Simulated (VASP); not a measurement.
# TaRu: energy along a vibration (SMASS = -2)

TaRu, R3m (no. 160), 2 atoms in the cell. PBEsol, energy along a line of displacements; PAW potentials Ta_pv, Ru_pv (PBE set).

Space group without the displacement: Pm-3m (no. 221); Mode: optical mode at Gamma along [111]; Step along the mode (Å): 0.02.

## Input

INCAR:
```
GGA = PS ; PREC = Accurate
ENCUT = 360 ; EDIFF = 0.001
ALGO = Normal ; LREAL = False
LASPH = True ; ISMEAR = 1
SIGMA = 0.15 ; ISYM = 0
LWAVE = False ; LCHARG = False
IBRION = 0 ; SMASS = -2
POTIM = 1 ; NSW = 9
NELMIN = 4 ; IWAVPR = 11
KPAR = 2
```

KPOINTS:
```
Automatic mesh
0
Gamma
  12 12 12
  0 0 0
```

POSCAR:
```
TaRu
1.0
    3.1870000000      0.0000000000      0.0000000000
    0.0000000000      3.1870000000      0.0000000000
    0.0000000000      0.0000000000      3.1870000000
Ta Ru
1 1
Direct
    0.4948061080      0.4948061080      0.4948061080
    0.0092987410      0.0092987410      0.0092987410

    0.0041382335   0.0041382335   0.0041382335
   -0.0074087719  -0.0074087719  -0.0074087719
```

Commands:
```
cat potpaw_PBE.64/Ta_pv/POTCAR potpaw_PBE.64/Ru_pv/POTCAR > POTCAR
mpirun -np 2 vasp_std > vasp.out
```

## Result

- Harmonic frequency (THz, negative if unstable): 3.57
- Force constant (eV/Å²): 3.39
- Cubic term (eV/Å³): 0.0
- Quartic term (eV/Å⁴): 2

Energy along the mode:

| Displacement (Å) | Energy (meV) |
|---|---|
| -0.080 | 10.950 |
| -0.060 | 6.135 |
| -0.040 | 2.717 |
| -0.020 | 0.696 |
| 0.000 | 0.000 |
| 0.020 | 0.675 |
| 0.040 | 2.722 |
| 0.060 | 6.136 |
| 0.080 | 10.940 |

OSZICAR:
```
N       E                     dE             d eps       ncg     rms          rms(c)
DAV:   1     0.171872151440E+03    0.17187E+03   -0.12272E+04 28048   0.123E+03
DAV:   2    -0.214953754890E+02   -0.19337E+03   -0.19228E+03 34880   0.393E+02
DAV:   3    -0.244531700380E+02   -0.29578E+01   -0.29297E+01 32448   0.525E+01
DAV:   4    -0.244845597088E+02   -0.31390E-01   -0.31185E-01 36624   0.487E+00
DAV:   5    -0.244849637838E+02   -0.40407E-03   -0.40403E-03 31768   0.469E-01    0.181E+01
DAV:   6    -0.234626579376E+02    0.10223E+01   -0.26341E+00 28552   0.154E+01    0.714E+00
DAV:   7    -0.234987983009E+02   -0.36140E-01   -0.38818E+00 34984   0.105E+01    0.565E+00
DAV:   8    -0.231700141461E+02    0.32878E+00   -0.21566E+00 34416   0.867E+00    0.774E-01
DAV:   9    -0.231657018846E+02    0.43123E-02   -0.29271E-02 31608   0.137E+00    0.248E-01
DAV:  10    -0.231652484752E+02    0.45341E-03   -0.15868E-03 15992   0.296E-01
      1 T= 10399. E= -.21821036E+02 F= -.23165248E+02 E0= -.23164287E+02  EK= 0.13442E+01 SP= 0.00E+00 SK= 0.00E+00
       N       E                     dE             d eps       ncg     rms          rms(c)
[... left out ...]
      7 T= 10399. E= -.21829264E+02 F= -.23173477E+02 E0= -.23172429E+02  EK= 0.13442E+01 SP= 0.00E+00 SK= 0.00E+00
      8 T= 10399. E= -.21825849E+02 F= -.23170062E+02 E0= -.23169052E+02  EK= 0.13442E+01 SP= 0.00E+00 SK= 0.00E+00
[... last step whole ...]
       N       E                     dE             d eps       ncg     rms          rms(c)
DAV:   1    -0.231569422787E+02    0.13145E-01   -0.15152E+00 29648   0.200E+01    0.165E-01
DAV:   2    -0.231652796001E+02   -0.83373E-02   -0.85581E-02 29288   0.319E+00    0.101E-01
DAV:   3    -0.231652923963E+02   -0.12796E-04   -0.14961E-03 28736   0.331E-01    0.725E-02
DAV:   4    -0.231652590097E+02    0.33387E-04   -0.33565E-04 14760   0.144E-01
      9 T= 10399. E= -.21821046E+02 F= -.23165259E+02 E0= -.23164311E+02  EK= 0.13442E+01 SP= 0.00E+00 SK= 0.00E+00
```

Limits: NELMIN = 4 forces that many electronic steps, so a loose EDIFF looks better here than it is.

VASP 6.6.1 took 204 s on 2 cores (AMD EPYC 7R13 (Zen 3)), a shared host.
